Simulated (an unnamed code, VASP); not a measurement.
## Zr9Ti26O70 (glassy 74TiO2-26ZrO2 (mol %)) in two plane-wave programs

Aim: how closely do two programs agree when they are given the same cell, functional and k mesh? The cell is taken from a series of runs on this material, whose earlier steps may have relaxed, scaled, displaced or heated it; both programs get it as it stands.

Program: the unnamed code. Level of theory: plane waves, with VASP 6.6.1 beside it; PBE. Results are calculated unless marked as measured.

## Step 1: The starting structure

The cell holds 105 atoms: 26 Ti, 9 Zr and 70 O. Cell: a = 11.114 Å, b = 11.114 Å, c = 11.114 Å, α = 90.0°, β = 90.0°, γ = 90.0°. As first built, before any earlier steps moved the atoms or strained the cell (in the runner's words): 105 atoms (26 Ti, 9 Zr, 70 O) placed at random at 3.98 g/cm^3, melted at 4000 K for 10 ps at fixed volume with the Morse and Coulomb pair potential with partial charges (Pedone, Malavasi, Menziani, Cormack and Segre, J. Phys. Chem. B 110, 11780 (2006)). Quenched from 4000 K to 300 K at 50 K/ps and fixed volume, held 10 ps at zero pressure, then minimised at fixed cell. The cell carries charge −1.

## Step 2: unnamed code: single point, PBE

The unnamed code runs on its default PAW (the set named soft_2) files.

A single point takes one fixed geometry, so differences don't come from the geometry; what else differs is listed under the comparison.

Input file input.yaml:

```yaml
crystal:
  lattice:
    - [11.1141, 0.0, 0.0]
    - [0.0, 11.1141, 0.0]
    - [0.0, 0.0, 11.1141]
  atoms:
    - { symbol: Ti, position: [0.86898, 0.87686, 0.80579] }
    - { symbol: Ti, position: [0.87551, 0.57329, 0.68968] }
    - { symbol: Ti, position: [0.2986, 0.31895, 0.00169] }
    - { symbol: Ti, position: [0.87588, 0.69332, 0.39823] }
    - { symbol: Ti, position: [0.56736, 0.62703, 0.36594] }
    - { symbol: Ti, position: [0.28517, 0.20512, 0.30852] }
    - { symbol: Ti, position: [0.62708, 0.6957, 0.87256] }
    - { symbol: Ti, position: [0.41223, 0.48922, 0.80487] }
    - { symbol: Ti, position: [0.7415, 0.75236, 0.11993] }
    - { symbol: Ti, position: [0.22946, 0.90606, 0.60171] }
    - { symbol: Ti, position: [0.47982, 0.34396, 0.52914] }
    - { symbol: Ti, position: [0.17765, 0.4618, 0.63427] }
    - { symbol: Ti, position: [0.56085, 0.32107, 0.17092] }
    - { symbol: Ti, position: [0.02989, 0.46492, 0.02447] }
    - { symbol: Ti, position: [0.64105, 0.03424, 0.27606] }
    - { symbol: Ti, position: [0.47599, 0.83914, 0.11896] }
    - { symbol: Ti, position: [0.58868, 0.19638, 0.90297] }
    - { symbol: Ti, position: [0.86409, 0.99957, 0.49831] }
    - { symbol: Ti, position: [0.26127, 0.96444, 0.92193] }
    - { symbol: Ti, position: [0.60127, 0.09973, 0.58797] }
    - { symbol: Ti, position: [0.35411, 0.55971, 0.18055] }
    - { symbol: Ti, position: [0.10488, 0.95483, 0.31374] }
    - { symbol: Ti, position: [0.73345, 0.41187, 0.43803] }
    - { symbol: Ti, position: [0.71279, 0.4676, 0.92893] }
    - { symbol: Ti, position: [0.50013, 0.79398, 0.61347] }
    - { symbol: Ti, position: [0.7929, 0.27289, 0.685] }
    - { symbol: Zr, position: [0.1194, 0.68436, 0.82148] }
    - { symbol: Zr, position: [0.02627, 0.78923, 0.10082] }
    - { symbol: Zr, position: [0.02673, 0.18503, 0.89185] }
    - { symbol: Zr, position: [0.06636, 0.44357, 0.36115] }
[... 69 atom lines left out ...]
    - { symbol: O, position: [0.22363, 0.07479, 0.56345] }
    - { symbol: O, position: [0.69142, 0.09603, 0.98061] }
    - { symbol: O, position: [0.02567, 0.62372, 0.38978] }
    - { symbol: O, position: [0.37624, 0.70623, 0.11404] }
    - { symbol: O, position: [0.45464, 0.18241, 0.60081] }
    - { symbol: O, position: [0.67027, 0.33187, 0.82738] }
total_charge: -1
kpoints:
  mp_grid: { grid: [1, 1, 1] }
hamiltonian:
  xc: pbe
scf:
  occupations: { method: fermi_dirac, width: 0.01 }
  lower_state_search: "off"
output:
  forces: true
  stress: true
  populations: true
  dos:
    method: { smearing: { sigma: 0.15 } }
    de: 0.1
    projected: { site_lists: { O: [O], Ti: [Ti], Zr: [Zr] } }
  eigenvalues: true
  write_density: true
  write_potential: true
  volumetric_format: npy
magnetization:
  spin_polarized: true
  initial_magnetization: 1
```

On the command line:

```sh
$ dft run input.yaml --threads 4 --pin off --max-ram 8192MiB --backend cpu --events-out ev --progress --plain --runs-dir out
```

Numbers of over 12 decimals in the logs are rounded to 6 here.

The program printed:

```text
Engine: dft, x86_64-unknown-linux-gnu
Pseudopotentials: kind: paw
Pseudopotential: Ti, paw, valence charge 12, recommended cutoff 420 eV (normal), Ti.paw
Pseudopotential: Zr, paw, valence charge 12, recommended cutoff 420 eV (normal), Zr.paw
Pseudopotential: O, paw, valence charge 6, recommended cutoff 420 eV (normal), O.paw
Functional definition: PBE
  parameter kappa = 0.804
  parameter beta = 0.066725
  exchange = pbe_x(kappa = kappa, mu = beta*pi^2/3)
  correlation = pbe_c(beta = beta)
Crystal: 105 atoms, lattice volume = 1372.849 Å³
Basis set: ecut = 420 eV, 26865 PW (Γ), exchange–correlation on 150×150×150 points (8 copies of the dense FFT grid, shifted against one another)
Bands: 526, of which v1, the nominal top of the filled ones, is band 421 counted from 1 (420 counted from 0)
Symmetry: 1 space group operations
Space group: P1 (ITA 1), of the structure as read, at distance tolerance 1.1e-4 Å
Magnetic group: BNS 1.1 (UNI 1), of the structure as read, at distance tolerance 1.1e-4 Å
k-points: 1
Non-local potential: Ti, projectors of the file, l = 0: 3, l = 1: 2, l = 2: 3, l = 3: 1
Non-local potential: Zr, projectors of the file, l = 0: 3, l = 1: 2, l = 2: 2, l = 3: 2
Non-local potential: O, projectors of the file, l = 0: 2, l = 1: 2, l = 2: 1
PAW form: soft (Blöchl's): semilocal exchange-correlation on the pseudo side does not see the compensation charge
PAW one-centre angular grid: Ti, 590 points (default); XC on 64 Gauss nodes
PAW one-centre angular grid: Zr, 590 points (default); XC on 64 Gauss nodes
PAW one-centre angular grid: O, 110 points (default); XC on 64 Gauss nodes
Initial density: superposition of atomic densities (chi_scale 0.1, normalization cell, long waves kept (reshape's long-wave potential 0.50 eV rms))
Starting moments: Σ|m| = 1 μB on 105 of 105 sites
Initial wavefunctions: pseudopotential atomic-orbital guess
Functional: x = pbe(κ = 0.804, μ = 0.219515), c = pbe(β = 0.066725)
SCF iter   1: F=—  HF=-142515.237382 eV  |F-HF|=—  |Δ(HF+E_count)|=         —  Δρ=2.88e-2 (↑2.87e-2 ↓2.88e-2)  dr2=6.45e1  dr2_m=7.31e-2  M=1.000 μB ∫|m|=1.034 μB  β_m=1.00  ethr=3.10e-3  ⟨swp⟩=4.0  Hψ=3756  notcnv=0  defer=66
preconditioner: auto → Resta (q_TF=auto, 2.514 Å⁻¹)  ε∞=6.7  [insulator: Δε(μ)=0.041 eV  Ē_g=9.951 eV  σ=0.010 eV  W_gap=0.77  n_scr=364 (ndim 8)  ℏωp=23.7 eV  f_vac=0.027  D(μ)=20.44/eV (n_scr^D=92)  ε∞_Penn≈6.7]
spin=Collinear: Resta preconditioning applied to the charge; magnetization (m = ρ↑ − ρ↓) channel mixes plain (no charge-response kernel on spin).
SCF iter   2: F=—  HF=-142508.176559 eV  |F-HF|=—  |Δ(HF+E_count)|=         —  Δρ=2.07e-2 (↑2.07e-2 ↓1.98e-2)  dr2=3.03e1  dr2_m=1.24e-1  M=0.606 μB ∫|m|=0.753 μB  β_m=0.30  ethr=3.10e-3  ⟨swp⟩=3.0  Hψ=1794  notcnv=0  defer=184
Mixer restart at iter 2: flushing history
SCF iter   3: F=—  HF=-142505.516612 eV  |F-HF|=—  |Δ(HF+E_count)|=    2.66e0  Δρ=1.53e-2 (↑1.53e-2 ↓1.51e-2)  dr2=1.72e1  dr2_m=4.84e-2  M=0.944 μB ∫|m|=1.051 μB  β_m=0.30  ethr=3.10e-3  ⟨swp⟩=2.5  Hψ=1516  notcnv=0  defer=171
SCF iter   4: F=—  HF=-142503.087110 eV  |F-HF|=—  |Δ(HF+E_count)|=    2.43e0  Δρ=1.19e-2 (↑1.19e-2 ↓6.72e-3)  dr2=6.24e0  dr2_m=2.67e-1  M=1.000 μB ∫|m|=1.162 μB  β_m=0.30  ethr=2.05e-3  ⟨swp⟩=3.0  Hψ=2272  notcnv=0  defer=170
SCF iter   5: F=—  HF=-142502.623581 eV  |F-HF|=—  |Δ(HF+E_count)|=   4.64e-1  Δρ=4.58e-3 (↑4.58e-3 ↓4.20e-3)  dr2=9.06e-1  dr2_m=3.45e-2  M=0.999 μB ∫|m|=1.127 μB  β_m=0.30  ethr=7.42e-4  ⟨swp⟩=3.0  Hψ=2723  notcnv=0  defer=177
SCF iter   6: F=—  HF=-142502.717796 eV  |F-HF|=—  |Δ(HF+E_count)|=   9.42e-2  Δρ=2.83e-3 (↑2.75e-3 ↓2.83e-3)  dr2=3.62e-1  dr2_m=1.57e-2  M=0.998 μB ∫|m|=1.129 μB  β_m=0.30  ethr=1.08e-4  ⟨swp⟩=4.5  Hψ=942  notcnv=0  defer=177
Mixer restart at iter 6: flushing history
spin-set hold released at iteration 6 (site moments contracting): the magnetisation degrees of freedom join the quasi-Newton model from the next iteration; the mixer history was flushed
SCF iter   7: F=—  HF=-142502.780537 eV  |F-HF|=—  |Δ(HF+E_count)|=   6.27e-2  Δρ=2.13e-3 (↑2.13e-3 ↓2.08e-3)  dr2=2.42e-1  dr2_m=1.03e-2  M=1.000 μB ∫|m|=1.142 μB  β_m=0.65  ethr=4.30e-5  ⟨swp⟩=2.5  Hψ=910  notcnv=0  defer=177
SCF iter   8: F=—  HF=-142502.958302 eV  |F-HF|=—  |Δ(HF+E_count)|=   1.78e-1  Δρ=1.72e-3 (↑1.72e-3 ↓9.97e-4)  dr2=1.65e-1  dr2_m=4.01e-3  M=0.996 μB ∫|m|=1.182 μB  β_m=0.56  ethr=2.88e-5  ⟨swp⟩=10.0  Hψ=2310  notcnv=0  defer=173
SCF iter   9: F=—  HF=-142502.966075 eV  |F-HF|=—  |Δ(HF+E_count)|=   7.77e-3  Δρ=7.41e-4 (↑7.41e-4 ↓4.03e-4)  dr2=3.51e-2  dr2_m=8.84e-4  M=1.000 μB ∫|m|=1.193 μB  β_m=0.63  ethr=1.97e-5  ⟨swp⟩=4.5  Hψ=1936  notcnv=0  defer=169
SCF iter  10: F=—  HF=-142502.981325 eV  |F-HF|=—  |Δ(HF+E_count)|=   1.52e-2  Δρ=1.23e-3 (↑1.23e-3 ↓3.76e-4)  dr2=5.27e-2  dr2_m=3.23e-3  M=1.000 μB ∫|m|=1.197 μB  β_m=0.47  ethr=4.17e-6  ⟨swp⟩=5.5  Hψ=1796  notcnv=0  defer=169
[...]
k-point 0 ↓: bands = [... 417 lower, 6.3559, 6.4398, 6.5091, 9.2262, 9.3185, 9.3344, 9.3792, 9.4029, ... 101 higher]
--- Löwdin populations: 105 sites ---
  site symbol       q [e]    m [muB]
     0     Ti     10.6619     0.0264
     1     Ti     10.6513     0.0343
     2     Ti     10.6781     0.0008
     3     Ti     10.6562     0.0034
     4     Ti     10.6681     0.0385
     5     Ti     10.6701     0.0019
     6     Ti     10.6830     0.2380
     7     Ti     10.6883     0.0564
     8     Ti     10.6887     0.0534
     9     Ti     10.6696     0.0111
    10     Ti     10.6463     0.0193
    11     Ti     10.6878     0.0042
    12     Ti     10.6589     0.0287
    13     Ti     10.7116     0.0208
    14     Ti     10.6469     0.0081
    15     Ti     10.6703     0.0371
    16     Ti     10.6709     0.0058
    17     Ti     10.6618     0.0023
    18     Ti     10.6675     0.0076
    19     Ti     10.6945     0.0011
    20     Ti     10.6810     0.0108
    21     Ti     10.6576     0.0029
    22     Ti     10.6467     0.0234
    23     Ti     10.6963     0.3840
[...]
97      O      6.6159    -0.0002
    98      O      6.5839     0.0002
    99      O      6.7094    -0.0002
   100      O      6.6308    -0.0003
   101      O      6.6406     0.0002
   102      O      6.6016    -0.0023
   103      O      6.6342    -0.0003
   104      O      6.7198    -0.0061
  spilling = 0.003713 (of n_electrons = 841.000000)
```

Run time: 37 s. Hardware: 4 threads of AMD EPYC 9R45 (Zen 5), shared host; peak memory 3.7 GiB.

## Step 3: VASP: single point, PBE

The same cell, functional, mesh and smearing now go to VASP, with its own data sets.

Lines of VASP's logs that name or quote its potential files are left out.

Input file INCAR:

```
SYSTEM = Zr9Ti26O70
PREC = Accurate
ENCUT = 600
EDIFF = 1E-06
NELM = 200
ISMEAR = -1
SIGMA = 0.01
LREAL = Auto
ALGO = Normal
GGA = PE
NELECT = 841
NBANDS = 496
ISPIN = 2
MAGMOM = 0.02 0.02 0 0 0.02 0 0.16 0.03 0.03 0.01 0.01 0 0.02 0.01 0.01 0.02 0 0 0 0 0.01 0 0.02 0.26 0.01 0 0 0 0 0 0 0 0 0 0 -0 -0 -0 -0 -0 -0 0 0 -0 -0 -0 -0 -0 -0 -0 -0 -0 -0 -0 -0 -0 0 0 -0 0 -0 -0 -0 -0 -0 -0 -0 -0 -0 0 -0 -0 -0 -0 -0 -0 -0.01 0 -0 -0 -0 -0 -0 -0.01 -0 -0 -0 -0 -0 0 -0 -0 -0 0 -0 -0 -0 0 0 -0 -0 0 -0 -0 -0
LASPH = .TRUE.
LMAXMIX = 4
LORBIT = 11
LWAVE = .FALSE.
LCHARG = .FALSE.
ISIF = 2
GGA_COMPAT = .FALSE.
NCORE = 2
```

Input file POSCAR:

```
Zr9Ti26O70
1.0
   11.1141000000      0.0000000000      0.0000000000
    0.0000000000     11.1141000000      0.0000000000
    0.0000000000      0.0000000000     11.1141000000
Ti Zr O
26 9 70
Direct
    0.8689800000      0.8768600000      0.8057900000
    0.8755100000      0.5732900000      0.6896800000
    0.2986000000      0.3189500000      0.0016900000
    0.8758800000      0.6933200000      0.3982300000
    0.5673600000      0.6270300000      0.3659400000
    0.2851700000      0.2051200000      0.3085200000
    0.6270800000      0.6957000000      0.8725600000
    0.4122300000      0.4892200000      0.8048700000
    0.7415000000      0.7523600000      0.1199300000
    0.2294600000      0.9060600000      0.6017100000
    0.4798200000      0.3439600000      0.5291400000
    0.1776500000      0.4618000000      0.6342700000
    0.5608500000      0.3210700000      0.1709200000
    0.0298900000      0.4649200000      0.0244700000
    0.6410500000      0.0342400000      0.2760600000
    0.4759900000      0.8391400000      0.1189600000
    0.5886800000      0.1963800000      0.9029700000
    0.8640900000      0.9995700000      0.4983100000
    0.2612700000      0.9644400000      0.9219300000
    0.6012700000      0.0997300000      0.5879700000
    0.3541100000      0.5597100000      0.1805500000
    0.1048800000      0.9548300000      0.3137400000
    0.7334500000      0.4118700000      0.4380300000
    0.7127900000      0.4676000000      0.9289300000
    0.5001300000      0.7939800000      0.6134700000
    0.7929000000      0.2728900000      0.6850000000
    0.1194000000      0.6843600000      0.8214800000
    0.0262700000      0.7892300000      0.1008200000
    0.0267300000      0.1850300000      0.8918500000
    0.0663600000      0.4435700000      0.3611500000
[... 69 atom lines left out ...]
    0.2236300000      0.0747900000      0.5634500000
    0.6914200000      0.0960300000      0.9806100000
    0.0256700000      0.6237200000      0.3897800000
    0.3762400000      0.7062300000      0.1140400000
    0.4546400000      0.1824100000      0.6008100000
    0.6702700000      0.3318700000      0.8273800000
```

Input file KPOINTS:

```
Automatic mesh
0
Gamma
1 1 1
0 0 0
```

The projector-augmented-wave data sets are Ti_sv, Zr_sv and O (PBE family, release 64).

On the command line:

```sh
$ mpirun -np 8 vasp_gam
```

The program printed:

```text
[banner, memory and clock lines left out]
running    8 mpi-ranks, on    1 nodes
[...]
LDA part: xc-table for (Slater+PW92), standard interpolation
 POSCAR, INCAR and KPOINTS ok, starting setup
[...]
entering main loop
       N       E                     dE             d eps       ncg     rms          rms(c)
DAV:   1     0.171545116318E+05    0.17155E+05   -0.50763E+05  1992   0.226E+03
DAV:   2     0.298822948176E+04   -0.14166E+05   -0.13616E+05  1984   0.681E+02
DAV:   3    -0.725581906886E+03   -0.37138E+04   -0.35010E+04  2424   0.296E+02
DAV:   4    -0.117821024098E+04   -0.45263E+03   -0.45062E+03  2768   0.111E+02
DAV:   5    -0.121608675304E+04   -0.37877E+02   -0.37773E+02  3248   0.271E+01BRMIX: very serious problems
 the old and the new charge density differ
 old charge density:   840.00000 new  841.00000
    0.143E+02
DAV:   6    -0.950175502740E+03    0.26591E+03   -0.20462E+03  2832   0.965E+01    0.617E+01
DAV:   7    -0.948585073842E+03    0.15904E+01   -0.47686E+02  2864   0.418E+01    0.383E+01
DAV:   8    -0.941845200420E+03    0.67399E+01   -0.60577E+01  2944   0.192E+01    0.140E+01
DAV:   9    -0.942487042260E+03   -0.64184E+00   -0.15653E+01  2992   0.857E+00    0.902E+00
[...]
DAV:  20    -0.942121228167E+03   -0.77194E-05   -0.20023E-05  2728   0.108E-02    0.817E-03
DAV:  21    -0.942121230973E+03   -0.28056E-05   -0.77391E-06  2448   0.742E-03    0.435E-03
DAV:  22    -0.942121231956E+03   -0.98352E-06   -0.26426E-06  1520   0.405E-03
   1 F= -.94212123E+03 E0= -.94212118E+03  d E =-.972173E-04  mag=     0.9998
```

Hardware: 8 MPI ranks of Intel Xeon Platinum 8375C at 2.90GHz (Ice Lake), shared host.

Parts of OUTCAR (step 3):

```text
  Total        0.6327348     -2.3695710      7.6788165     -6.0901382     -5.2962603     -9.2394708
  in kB        0.7384301     -2.7653965      8.9615260     -7.1074667     -6.1809753    -10.7828801
  external PRESSURE =       2.3115199 kB  Pullay stress =       0.0000000 kB

 POSITION                                       TOTAL-FORCE (eV/Angst)
[...]
7.44945      3.68844      9.19558         0.013842      0.014523     -0.034158
 -----------------------------------------------------------------------------------
    total drift:                                0.016066      0.011488      0.011480

  FREE ENERGIE OF THE ION-ELECTRON SYSTEM (eV)
  ---------------------------------------------------
  free  energy   TOTEN  =      -942.1212319563 eV

  energy  without entropy=     -942.1211347390  energy(sigma->0) =     -942.12118335

 magnetization (x)
# of ion       s       p       d       tot
------------------------------------------
    1        0.000   0.000   0.023   0.024
    2        0.000   0.000   0.034   0.035
    3        0.000   0.000   0.001   0.001
    4        0.000   0.000   0.003   0.003
    5        0.000   0.000   0.033   0.034
    6        0.000   0.000   0.002   0.002
    7        0.002   0.002   0.208   0.212
    8        0.000   0.001   0.049   0.050
    9        0.000   0.001   0.046   0.048
   10        0.000   0.000   0.009   0.009
   11        0.000   0.000   0.016   0.017
   12        0.000   0.000   0.003   0.003
   13        0.000   0.000   0.025   0.026
[...]
--------------------------------------------------
tot          0.007  -0.062   0.927   0.872

[... 3 further parts left out ...]
[key lines of the parts left out:]
E-fermi :   5.5078
```

The magnetic state follows from one typed start and may not be the lowest.

## Step 4: Side by side

Known differences besides the potentials themselves: VASP starts from the moments at which the unnamed code ended; the cutoff is 420 eV in the unnamed code and 600 eV in VASP (PREC = Accurate, projectors in real space); site moments are counted in spheres of each program's own size. Total energies have different zeros and are not compared.

The two programs side by side:

```tsv
quantity	unnamed code	VASP	difference
total moment (μB)	1.00	1.00	0.00
moment on Ti24 (μB)	0.26	0.34	-0.08
moment on Ti7 (μB)	0.16	0.21	-0.05
```

Forces on 8 of the 105 atoms, those with the largest forces and the largest differences (eV/Å; atoms numbered as in POSCAR):

```tsv
atom	unnamed code x, y, z	VASP x, y, z
Ti1	-0.002, 0.009, -0.019	0.078, 0.087, 0.012
Ti14	0.035, 0.006, 0.000	0.115, 0.031, 0.013
Ti18	0.006, 0.023, 0.023	-0.034, 0.088, -0.032
Ti26	0.004, -0.001, 0.002	-0.080, 0.018, -0.062
O52	0.000, -0.001, -0.018	0.039, -0.013, 0.085
O66	0.004, -0.007, -0.003	-0.094, -0.024, -0.018
O84	-0.034, 0.002, 0.017	-0.118, -0.011, -0.022
O91	-0.032, -0.016, 0.024	-0.074, -0.047, 0.048
```

The forces differ by 32 meV/Å r.m.s., which is 91.9 % of the r.m.s. force of 0.035 eV/Å (both taken over all components). The cell carries a charge of -1 e against a uniform background, so its pressure also hangs on how the neutralising background is counted, and in a defect's cell a gap may be the spacing between its levels.

## Step 5: What came out

* r.m.s. force difference (single point, PBE): 32 meV/Å

The r.m.s. force difference is 32 meV/Å (single point, PBE), beyond the 12 meV/Å picked in this series as the mark of a large difference. What causes the difference of the single point, PBE pair stays open here. Such differences can come from data sets, numerical settings and the points named under the comparisons, not from the functional's error against experiment.

[Lines on the potential files, build, host, timing and source positions are cut from VASP's logs without a mark.]

[Logs are printed without paths, hosts, clocks, repeated set-up lines and the standing remarks that a program may print on its own settings, such as how far it seeks lower states.]

[Hosts, paths, dates, database ids (printed as entryN), source tags and the programs' standing remarks are cut or masked in the printed files.]

[VASP runs that did not converge can be left out without a line of their own.]
